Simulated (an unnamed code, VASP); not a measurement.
# ZrS2 in two plane-wave programs

One calculation is typed for both programs; each brings its own data sets. How far apart do they land? The structure shown is the start of the unnamed-code relaxation below; VASP solves that cell, so the two are compared at the walk's first step.

Program: the unnamed code. Level of theory: plane waves, with VASP 6.6.1 beside it; LDA. Results are calculated unless marked as measured.

**1. The starting structure**

The structure is trigonal, space group P-3m1 (No. 164). Conventional cell: a = 3.613 Å, b = 3.613 Å, c = 5.682 Å, α = 90.00°, β = 90.00°, γ = 120.00°. Nearest to Zr lie 6 S at 2.55 Å. Nearest to S lie 3 Zr at 2.55 Å. Farther neighbours and most contacts between anions are not listed.

**2. The unnamed code: relaxation, LDA**

The unnamed code runs on its PAW soft_1 files.

The two programs are compared at the cell with which this relaxation starts, whose forces are those of its first step.

The input, input.yaml:

```yaml
crystal:
  lattice:
    - [3.6133878621, 0.0, 0.0]
    - [-1.8066939311, 3.1292856823, 0.0]
    - [0.0, 0.0, 5.6815891701]
  atoms:
    - { symbol: Zr, position: [0.0, 0.0, 0.0] }
    - { symbol: S, position: [0.6666666667, 0.3333333333, 0.7431865134] }
    - { symbol: S, position: [0.3333333333, 0.6666666667, 0.2568134866] }
kpoints:
  mp_grid: { grid: [12, 12, 6] }
hamiltonian:
  xc: lda
  pseudopotentials: { kind: paw, paw: { folder: soft_1 }, xc_functional: pbe }
scf:
  occupations: { method: fixed }
  lower_state_search: "off"
output:
  forces: true
  stress: true
  eigenvalues: true
relax:
  adjacent_minimum: "off"
  f_tol: 0.001
  max_steps: 60
  cell: { stress_tol: 0.01, fix: [volume] }
```

Run with:

```bash
$ dft run input.yaml --threads 18 --pin off --max-ram 92160MiB --backend cuda --events-out ev --progress --plain --runs-dir out --max-vram 78GiB
```

Numbers of over 12 decimals in the logs are rounded to 6 here.

The log of the run:

```text
Engine: dft, aarch64-unknown-linux-gnu
Pseudopotentials: kind: paw
Pseudopotential: Zr, paw, valence charge 12, recommended cutoff 420 eV (normal), soft_1/Zr.paw
Pseudopotential: S, paw, valence charge 6, recommended cutoff 420 eV (normal), soft_1/S.paw
Functional definition: SPW92
  exchange = slater_x
  correlation = pw_c
[...]
Crystal: 3 atoms, lattice volume = 64.244 Å³
Basis set: ecut = 420 eV, 1243 PW (Γ)
Bands: 16, of which v1, the nominal top of the filled ones, is band 12 counted from 1 (11 counted from 0)
Symmetry: 12 space group operations
Space group: P-3m1 (ITA 164), of the structure as read, at distance tolerance 4.0e-5 Å
k-points: 100 of 864
Non-local potential: Zr, projectors of the file, l = 0: 3, l = 1: 2, l = 2: 2, l = 3: 1
Non-local potential: S, projectors of the file, l = 0: 2, l = 1: 2, l = 2: 1
PAW form: soft (Blöchl's): semilocal exchange-correlation on the pseudo side does not see the compensation charge
PAW frozen core: Zr, regenerated for the run's functional, and the local potential with it (the file was generated under x = pbe(κ = 0.804, μ = 0.219515), c = pbe(β = 0.066725))
PAW frozen core: S, regenerated for the run's functional, and the local potential with it (the file was generated under x = pbe(κ = 0.804, μ = 0.219515), c = pbe(β = 0.066725))
PAW one-centre angular grid: Zr, 590 points (default); XC on 64 Gauss nodes
PAW one-centre angular grid: S, 110 points (default); XC on 64 Gauss nodes
Initial density: superposition of atomic densities (chi_scale 0.1, normalization cell, long waves kept (reshape's long-wave potential 0.04 eV rms))
Initial wavefunctions: pseudopotential atomic-orbital guess
[...]
Functional: x = slater, c = lda
SCF iter   1: F=—  HF=-5822.730259 eV  |F-HF|=—  |Δ(HF+E_count)|=         —  Δρ=5.35e-2  dr2=6.64e0  ethr=3.10e-3  ⟨swp⟩=4.8  Hψ=8114  notcnv=0  defer=179
preconditioner: auto → Resta (q_TF=auto, 2.315 Å⁻¹)  ε∞=7.2  [insulator: Δε(μ)=0.125 eV  Ē_g=7.417 eV  n_scr=22 (ndim 8)  ℏωp=18.5 eV  f_vac=0.000  ε∞_Penn≈7.2]
SCF iter   2: F=—  HF=-5821.526111 eV  |F-HF|=—  |Δ(HF+E_count)|=    1.20e0  Δρ=2.23e-2  dr2=7.51e-1  ethr=3.10e-3  ⟨swp⟩=3.4  Hψ=3710  notcnv=0  defer=166
[...]
SCF iter   8: F=-5821.290025 eV  HF=-5821.290025 eV  |F-HF|=1.21e-8  |Δ(HF+E_count)|=   1.22e-7  Δρ=6.36e-6  dr2=3.58e-8  ethr=4.17e-10  ⟨swp⟩=8.9  Hψ=10098  notcnv=0
SCF 1 converged in 8 iterations: F = -5821.290025 eV  dr2 = 3.58e-8
  greatest PAW one-centre occupation: 0.993 electrons in one spin orbital (limit 2), on the Zr atom at site 0 (counted from 0), in its partial waves of l = 0
relax step   1: F+E_penalty+E_count = -5821.29002530 eV  Δ(F+E_penalty+E_count) = +0.000e0 eV  max|allowed force component| = 1.757e-1 eV/Å  Δτ_max = 0.0000 Å  P = -1.547 GPa  Ω = 64.244 Å³  fix = [volume]  reactions: volume -1.547 GPa  (8 SCF iters, dr2 threshold 1.00e-7 eV, accepted)
[...]
relax step   2: F+E_penalty+E_count = -5821.29046517 eV  Δ(F+E_penalty+E_count) = -4.399e-4 eV  max|allowed force component| = 1.824e-1 eV/Å  Δτ_max = 0.0326 Å  P = +0.487 GPa  Ω = 64.244 Å³  energy of the carried Pulay correction = +3.372e-18 eV  fix = [volume]  reactions: volume +0.487 GPa  (5 SCF iters, dr2 threshold 3.00e-7 eV, accepted)
[...]
relax step   3: F+E_penalty+E_count = -5821.29323488 eV  Δ(F+E_penalty+E_count) = -2.770e-3 eV  max|allowed force component| = 4.481e-3 eV/Å  Δτ_max = 0.0156 Å  P = -0.471 GPa  Ω = 64.244 Å³  energy of the carried Pulay correction = +1.012e-17 eV  fix = [volume]  reactions: volume -0.471 GPa  (5 SCF iters, dr2 threshold 3.00e-7 eV, accepted)
[...]
relax step   4: F+E_penalty+E_count = -5821.29323949 eV  Δ(F+E_penalty+E_count) = -4.607e-6 eV  max|allowed force component| = 6.964e-5 eV/Å  Δτ_max = 0.0002 Å  P = -0.465 GPa  Ω = 64.244 Å³  energy of the carried Pulay correction = +3.372e-18 eV  fix = [volume]  reactions: volume -0.465 GPa  (4 SCF iters, dr2 threshold 2.83e-9 eV, accepted)
[...]
relax step   5: F+E_penalty+E_count = -5821.29324237 eV  Δ(F+E_penalty+E_count) = -2.885e-6 eV  max|allowed force component| = 9.899e-5 eV/Å  Δτ_max = 0.0000 Å  P = -0.465 GPa  Ω = 64.244 Å³  fix = [volume]  reactions: volume -0.465 GPa  stress off target by 3.96e-3 GPa on what of the cell is left free  SCF on the basis re-selected at this cell (its energy is not comparable with the rows above)  (8 SCF iters)
basis re-selected at this cell: Δ(F+E_penalty+E_count) = -2.885e-6 eV, ΔP = -0.000 GPa vs the last step (what re-selecting the basis moved, of the pressure what is left beyond the Pulay correction that the steps carried, after the strain that the cell walked since its last selection, with what the two solves' SCF thresholds leave and, on support functions, any second-order correction that the steps lacked; it is no m [...]
SCF converged after 8 iterations
Free energy (F): -5821.293242 eV
Harris-Foulkes:  -5821.293242 eV  (|F-HF|=0.00e0)
Internal energy: -5821.293242 eV  (E = F + TS)
E sigma→0 (E₀):  -5821.293242 eV
Fermi energy:    7.775892 eV
--- Per-component energies (eV) ---
  E_band       = -151.833489
  E_kinetic    = 529.509969
  E_local      = -1218.885217  (includes V_loc(G=0)·N_el)
  E_nonlocal   = 148.263249
  E_hartree    = 428.230464
  E_xc         = -331.111033
  E_vxc        = -349.794715  (∫ρ·V_xc dr)
  E_paw        = -4012.260225  (= ΣΔE_a)
  E_vpaw       = -117.387679  (= ΣTr[D̂ρ^β])
  E_aug_tail   = -0.000024  (compensation charges beyond the density's cutoff)
  E_ewald      = -1365.717220
  E_core_change = 0.676796  (= ΣΔE_core)
  E_smearing   = -0.000000  (= −TS)
  E_closure    = 0.000000  (closes the sum)
  Σ components = -5821.293242   (vs F -5821.293242, Δ=0.00e0)
--- Forces (eV/Å), atoms counted from 1 ---
  atom   1  Zr     0.00000000     0.00000000     0.00000000
  atom   2  S      0.00000000     0.00000000    -0.00009899
  atom   3  S      0.00000000    -0.00000000     0.00009899
  max |Σ_I F_I| component: 1.85e-17 eV/Å
--- Stress (GPa, compression-positive) ---
       -0.466681      -0.000000       0.000000
        0.000000      -0.466681       0.000000
       -0.000000       0.000000      -0.460733
  P = ⅓ Tr σ = -0.4647 GPa (-4.647 kbar)
--- Band table (eV; the first three rows and the last of 100) ---
  k-point 0: bands = [... 8 lower, 4.7492, 7.5881, 7.5881, 7.7759, 9.1260, 9.1260, 9.8315, 12.5169]
  k-point 1: bands = [... 8 lower, 4.7631, 7.2343, 7.5357, 7.5357, 9.1128, 9.1128, 10.0371, 12.6462]
  k-point 2: bands = [... 8 lower, 4.7920, 6.2105, 7.4339, 7.4339, 9.0857, 9.0857, 10.2418, 12.9225]
  k-point 99: bands = [... 8 lower, 4.4666, 5.3881, 5.7595, 5.7595, 9.9660, 10.4181, 10.4181, 13.4608]
--- Relaxed structure (4 steps of the walk, 4 accepted, 1 SCFs on fresh bases) ---
  F+E_penalty+E_count = -5821.29324237 eV   max|allowed force component| = 9.899e-5 eV/Å   (the final SCF, on the basis selected at the relaxed cell)
  cell:  # Å, volume = 64.2436 Å³
    - [3.604105, 2.87932578748852e-11, 0]
    - [-1.802052, 3.121246, 0]
    - [0, 0.0, 5.710895]
  atoms:
    - { symbol: Zr, position: [0, 0, 0.0] }
    - { symbol: S, position: [0.666667, 0.333333, 0.746214] }
    - { symbol: S, position: [0.333333, 0.666667, 0.253786] }
```

It took 4.7 s on 1 × NVIDIA GB200 (shared by up to 2 runs) with 18 threads of Arm Neoverse V2, shared host; peak memory 1.1 GiB.

**3. VASP: single point, LDA, start cell, pair 1**

The same cell, functional (in two slightly different forms) and mesh now go to VASP, with its own data sets.

Lines of VASP's logs that name or quote its potential files are left out.

The input, INCAR:

```
SYSTEM = ZrS2
PREC = Accurate
ENCUT = 400
EDIFF = 1E-06
NELM = 120
ISMEAR = 0
SIGMA = 0.01
LREAL = .FALSE.
ALGO = Normal
GGA = CA
NBANDS = 18
LASPH = .TRUE.
LORBIT = 11
LWAVE = .FALSE.
LCHARG = .FALSE.
ISIF = 2
GGA_COMPAT = .FALSE.
EFERMI = MIDGAP
KPAR = 2
```

The input, POSCAR:

```
ZrS2
1.0
    3.6133880000      0.0000000000      0.0000000000
   -1.8066940000      3.1292860000      0.0000000000
    0.0000000000      0.0000000000      5.6815890000
Zr S
1 2
Direct
    0.0000000000      0.0000000000      0.0000000000
    0.6666666134      0.3333332268      0.7431864572
    0.3333332268      0.6666664536      0.2568135428
```

The input, KPOINTS:

```
Automatic mesh
0
Gamma
12 12 6
0 0 0
```

PAW data sets: Zr_sv and S (LDA family, release 64).

Run with:

```bash
$ mpirun -np 2 vasp_std
```

The log of the run:

```text
[banner, memory and clock lines left out]
running    2 mpi-ranks, on    1 nodes
 distrk:  each k-point on    1 cores,    2 groups
 distr:  one band on    1 cores,    1 groups

 POSCAR found type information on POSCAR ZrS
 POSCAR found :  2 types and       3 ions
 LDA part: xc-table for (Slater(with rela. corr.)+CA(PZ))
 , standard interpolation
 POSCAR, INCAR and KPOINTS ok, starting setup
 FFT: planning ... GRIDC
 FFT: planning ... GRID_SOFT
 FFT: planning ... GRID
 WAVECAR not read
 entering main loop
       N       E                     dE             d eps       ncg     rms          rms(c)
DAV:   1     0.140880538555E+03    0.14088E+03   -0.10589E+04  3600   0.102E+03
DAV:   2    -0.173483696653E+02   -0.15823E+03   -0.15504E+03  4646   0.265E+02
DAV:   3    -0.251747067437E+02   -0.78263E+01   -0.77908E+01  5874   0.542E+01
DAV:   4    -0.253700062505E+02   -0.19530E+00   -0.19513E+00  5118   0.726E+00
DAV:   5    -0.253747854977E+02   -0.47792E-02   -0.47785E-02  5436   0.999E-01    0.171E+01
DAV:   6    -0.234909947865E+02    0.18838E+01   -0.64105E+00  4112   0.142E+01    0.821E+00
DAV:   7    -0.234025777553E+02    0.88417E-01   -0.57192E-01  5206   0.421E+00    0.385E+00
DAV:   8    -0.233948915290E+02    0.76862E-02   -0.85115E-02  4702   0.169E+00    0.668E-01
DAV:   9    -0.233933496377E+02    0.15419E-02   -0.98411E-03  4126   0.682E-01    0.457E-01
DAV:  10    -0.233934342921E+02   -0.84654E-04   -0.18884E-03  4874   0.324E-01    0.327E-01
DAV:  11    -0.233933577725E+02    0.76520E-04   -0.15957E-04  4460   0.100E-01    0.615E-02
DAV:  12    -0.233933584945E+02   -0.72204E-06   -0.30748E-05  4424   0.331E-02    0.278E-02
DAV:  13    -0.233933570789E+02    0.14157E-05   -0.66814E-06  4048   0.143E-02    0.826E-03
DAV:  14    -0.233933570592E+02    0.19661E-07   -0.21723E-07  2340   0.292E-03
   1 F= -.23393357E+02 E0= -.23393357E+02  d E =0.000000E+00
```

Hardware: 2 MPI ranks of AMD EPYC 9R45 (Zen 5), shared host.

OUTCAR, selected parts (step 3):

```text
ion  position               nearest neighbor table
   1  0.000  0.000  0.000-   3 2.55   2 2.55   2 2.55   3 2.55   3 2.55   2 2.55
   2  0.667  0.333  0.743-   1 2.55   1 2.55   1 2.55
   3  0.333  0.667  0.257-   1 2.55   1 2.55   1 2.55

  LATTYP: Found a hexagonal cell.
 ALAT       =     3.6133880000
 C/A-ratio  =     1.5723716911

 Subroutine GETGRP returns: Found 12 space group operations
 (whereof 12 operations were pure point group operations)

The static configuration has the point symmetry D_3d.

 Found    100 irreducible k-points:

   k-points           NKPTS =    100   k-points in BZ     NKDIM =    100   number of bands    NBANDS=     18

   dimension x,y,z NGX =    24 NGY =   24 NGZ =   40
   dimension x,y,z NGXF=    48 NGYF=   48 NGZF=   80

   ENCUT  =  400.0 eV  29.40 Ry    5.42 a.u.   5.89  5.89  9.27*2*pi/ulx,y,z

   NELECT =      24.0000    total number of electrons

 k-points in reciprocal lattice and weights: Automatic mesh
   0.00000000  0.00000000  0.00000000       0.001
   0.08333333  0.00000000  0.00000000       0.007
   0.16666667  0.00000000  0.00000000       0.007
   0.25000000  0.00000000  0.00000000       0.007
   0.33333333  0.00000000  0.00000000       0.007
   0.41666667  0.00000000  0.00000000       0.007
   0.50000000  0.00000000  0.00000000       0.003
   0.08333333  0.08333333  0.00000000       0.007
   0.16666667  0.08333333  0.00000000       0.014
[...]
0.33333333  0.25000000  0.50000000       0.014
   0.33333333  0.33333333  0.50000000       0.002

 average (electrostatic) potential at core
       1 -78.3167       2 -85.8405       3 -85.8405

 E-fermi :   5.5939

 k-point     1 :       0.0000    0.0000    0.0000
  band No.  band energies     occupation
    ...
      8       2.3143      2.00000
      9       2.3143      2.00000
     10       5.1148      2.00000
     11       5.1148      2.00000
     12       5.3520      2.00000
     13       6.6488      0.00000
     14       6.6488      0.00000
     15       7.3205      0.00000
     16       9.9547      0.00000
     17       9.9547      0.00000
    ...

 k-point     2 :       0.0833    0.0000    0.0000
  band No.  band energies     occupation
    ...
      8       2.2412      2.00000
      9       2.3614      2.00000
     10       4.5828      2.00000
     11       4.8755      2.00000
     12       5.3277      2.00000
     13       6.7250      0.00000
     14       6.9120      0.00000
     15       7.4018      0.00000
     16       9.7278      0.00000
     17       9.9500      0.00000
    ...

 k-point     3 :       0.1667    0.0000    0.0000
  band No.  band energies     occupation
    ...
      8       2.0982      2.00000
      9       2.4804      2.00000
     10       3.5468      2.00000
     11       4.4492      2.00000
     12       5.1208      2.00000
     13       6.6360      0.00000
     14       7.3876      0.00000
     15       7.6698      0.00000
     16       9.7649      0.00000
     17      10.0179      0.00000
    ...

  Total       -0.6411909     -0.6411910     -0.5663198      0.0000000      0.0000000      0.0000000
  in kB      -15.9907283    -15.9907303    -14.1235102      0.0000000      0.0000000      0.0000000
  external PRESSURE =     -15.3683229 kB  Pullay stress =       0.0000000 kB

  energy-cutoff  :      400.00
  volume of cell :       64.24
      direct lattice vectors                 reciprocal lattice vectors
     3.613388000  0.000000000  0.000000000     0.276748581  0.159780857  0.000000000
    -1.806694000  3.129286000  0.000000000     0.000000000  0.319561715  0.000000000
     0.000000000  0.000000000  5.681589000     0.000000000  0.000000000  0.176007099

 POSITION                                       TOTAL-FORCE (eV/Angst)
 -----------------------------------------------------------------------------------
      0.00000      0.00000      0.00000         0.000000      0.000000      0.000000
      1.80669      1.04309      4.22248        -0.000000      0.000000      0.157857
      0.00000      2.08619      1.45911         0.000000      0.000000     -0.157857
 -----------------------------------------------------------------------------------
    total drift:                               -0.000000      0.000512     -0.000000

  FREE ENERGIE OF THE ION-ELECTRON SYSTEM (eV)
  ---------------------------------------------------
  free  energy   TOTEN  =       -23.3933570592 eV

  energy  without entropy=      -23.3933570592  energy(sigma->0) =      -23.39335706

 total charge
# of ion       s       p       d       tot
------------------------------------------
    1        2.179   6.027   1.506   9.713
    2        1.346   2.397   0.000   3.743
    3        1.346   2.397   0.000   3.743
--------------------------------------------------
tot          4.870  10.821   1.506  17.198

[... 3 further parts left out ...]
```

The run ends at a pressure of -1.54 GPa, with forces up to 0.16 eV/Å.

**4. Comparison**

Known differences besides the potentials themselves: the two LDA forms differ slightly; fixed occupations in the unnamed code, narrow Gaussian smearing in VASP; the cutoff is 420 eV in the unnamed code and 400 eV in VASP; VASP's log shows a relativistic correction to its local exchange, the unnamed code's none. Total energies have different zeros and are not compared.

Forces (eV/Å; atoms numbered as in POSCAR):

| atom | unnamed code x, y, z | VASP x, y, z |
| --- | --- | --- |
| Zr1 | 0.000, 0.000, 0.000 | 0.000, 0.000, 0.000 |
| S2 | 0.000, 0.000, 0.176 | 0.000, 0.000, 0.158 |
| S3 | 0.000, 0.000, -0.176 | 0.000, 0.000, -0.158 |

The forces differ by 8.4 meV/Å r.m.s., which is 11.3 % of the r.m.s. force of 0.074 eV/Å (both taken over all components).

**5. The unnamed code: relaxation, LDA**

The two programs are compared at the cell with which this relaxation starts, whose forces are those of its first step. The cell compared in this pair holds 65.19 Å³, against 64.24 Å³ for the pair before.

The structure compared here is the start of the unnamed-code relaxation; VASP solves that cell, so the two are compared at the walk's first step.

input.yaml: that of step 2 with these lines changed.

```diff
@@ -2,5 +2,5 @@
   lattice:
-    - [3.6133878621, 0.0, 0.0]
-    - [-1.8066939311, 3.1292856823, 0.0]
-    - [0.0, 0.0, 5.6815891701]
+    - [3.6311008308, 0.0, 0.0]
+    - [-1.8155504154, 3.1446255632, 0.0]
+    - [0.0, 0.0, 5.7094405425]
   atoms:
```

Run with:

```bash
$ dft run input.yaml --threads 18 --pin off --max-ram 92160MiB --backend cuda --events-out ev --progress --plain --runs-dir out --max-vram 78GiB
```

The log of the run:

```text
[...]
Crystal: 3 atoms, lattice volume = 65.193 Å³
Basis set: ecut = 420 eV, 1255 PW (Γ)
Bands: 16, of which v1, the nominal top of the filled ones, is band 12 counted from 1 (11 counted from 0)
Symmetry: 12 space group operations
[...]
k-points: 100 of 864
[...]
--- Relaxed structure (4 steps of the walk, 4 accepted, 1 SCFs on fresh bases) ---
[...]
cell:  # Å, volume = 65.1930 Å³
    - [3.611340, 0.0, 2.547122274880076e-18]
    - [-1.805670, 3.127513, -6.367805687200231e-19]
    - [4.0050232313831535e-18, 1.1561506203748768e-18, 5.772093]
  atoms:
    - { symbol: Zr, position: [0, 0, 0] }
    - { symbol: S, position: [0.666667, 0.333333, 0.749294] }
    - { symbol: S, position: [0.333333, 0.666667, 0.250706] }
[key lines of the parts left out:]
SCF converged after 7 iterations
Free energy (F): -5821.289362 eV
Fermi energy:    7.512284 eV
P = ⅓ Tr σ = -0.8353 GPa (-8.353 kbar)
```

Elapsed: 4.6 s, on 1 × NVIDIA GB200 (shared by up to 2 runs) with 18 threads of Arm Neoverse V2, shared host; peak memory 1.1 GiB.

**6. VASP: single point, LDA, start cell, pair 2**

The same cell, functional (in two slightly different forms) and mesh now go to VASP, with its own data sets.

INCAR is that of step 3.

The input, POSCAR:

```
ZrS2
1.0
    3.6311010000      0.0000000000      0.0000000000
   -1.8155500000      3.1446260000      0.0000000000
    0.0000000000      0.0000000000      5.7094410000
Zr S
1 2
Direct
    0.0000000000      0.0000000000      0.0000000000
    0.6666665361      0.3333334393      0.7431864170
    0.3333331885      0.6666665607      0.2568134078
```

KPOINTS is that of step 3.

Run with:

```bash
$ mpirun -np 2 vasp_std
```

The log of the run:

```text
[... set-up lines as in an earlier step ...]
 entering main loop
       N       E                     dE             d eps       ncg     rms          rms(c)
DAV:   1     0.140591125734E+03    0.14059E+03   -0.10463E+04  3608   0.101E+03
DAV:   2    -0.175182792790E+02   -0.15811E+03   -0.15457E+03  4680   0.265E+02
DAV:   3    -0.252538101329E+02   -0.77355E+01   -0.77040E+01  5982   0.540E+01
DAV:   4    -0.254052996268E+02   -0.15149E+00   -0.15136E+00  5108   0.692E+00
[...]
DAV:  12    -0.233805788339E+02   -0.89378E-06   -0.34815E-05  4420   0.342E-02    0.314E-02
DAV:  13    -0.233805771683E+02    0.16656E-05   -0.74514E-06  4050   0.150E-02    0.907E-03
DAV:  14    -0.233805771394E+02    0.28939E-07   -0.22694E-07  2350   0.298E-03
   1 F= -.23380577E+02 E0= -.23380577E+02  d E =0.000000E+00
```

From OUTCAR (step 6):

```text
  Total       -1.2567321     -1.2567323     -1.1167346     -0.0000002      0.0000000      0.0000000
  in kB      -30.8853392    -30.8853449    -27.4447719     -0.0000049      0.0000000      0.0000000
  external PRESSURE =     -29.7384853 kB  Pullay stress =       0.0000000 kB

 POSITION                                       TOTAL-FORCE (eV/Angst)
 -----------------------------------------------------------------------------------
      0.00000      0.00000      0.00000        -0.000000      0.000000     -0.000000
      1.81555      1.04821      4.24318         0.000000      0.000000      0.325079
     -0.00000      2.09642      1.46626        -0.000000     -0.000000     -0.325079
 -----------------------------------------------------------------------------------
    total drift:                                0.000513     -0.000000      0.000509

  FREE ENERGIE OF THE ION-ELECTRON SYSTEM (eV)
  ---------------------------------------------------
  free  energy   TOTEN  =       -23.3805771394 eV

  energy  without entropy=      -23.3805771394  energy(sigma->0) =      -23.38057714

[... 1 part as in an earlier step ...]

[... 2 further parts left out ...]
[key lines of the parts left out:]
E-fermi :   5.4418
```

The run ends at a pressure of -2.97 GPa, with forces up to 0.33 eV/Å.

(Continued in part 2 of 2.)

[Lines on the potential files, build, host, timing and source positions are cut from VASP's logs without a mark.]

[Logs are printed without paths, hosts, clocks, repeated set-up lines and the standing remarks that a program may print on its own settings, such as how far it seeks lower states.]

[Hosts, paths, dates, database ids (printed as entryN), source tags and the programs' standing remarks are cut or masked in the printed files.]

[VASP runs that did not converge can be left out without a line of their own.]
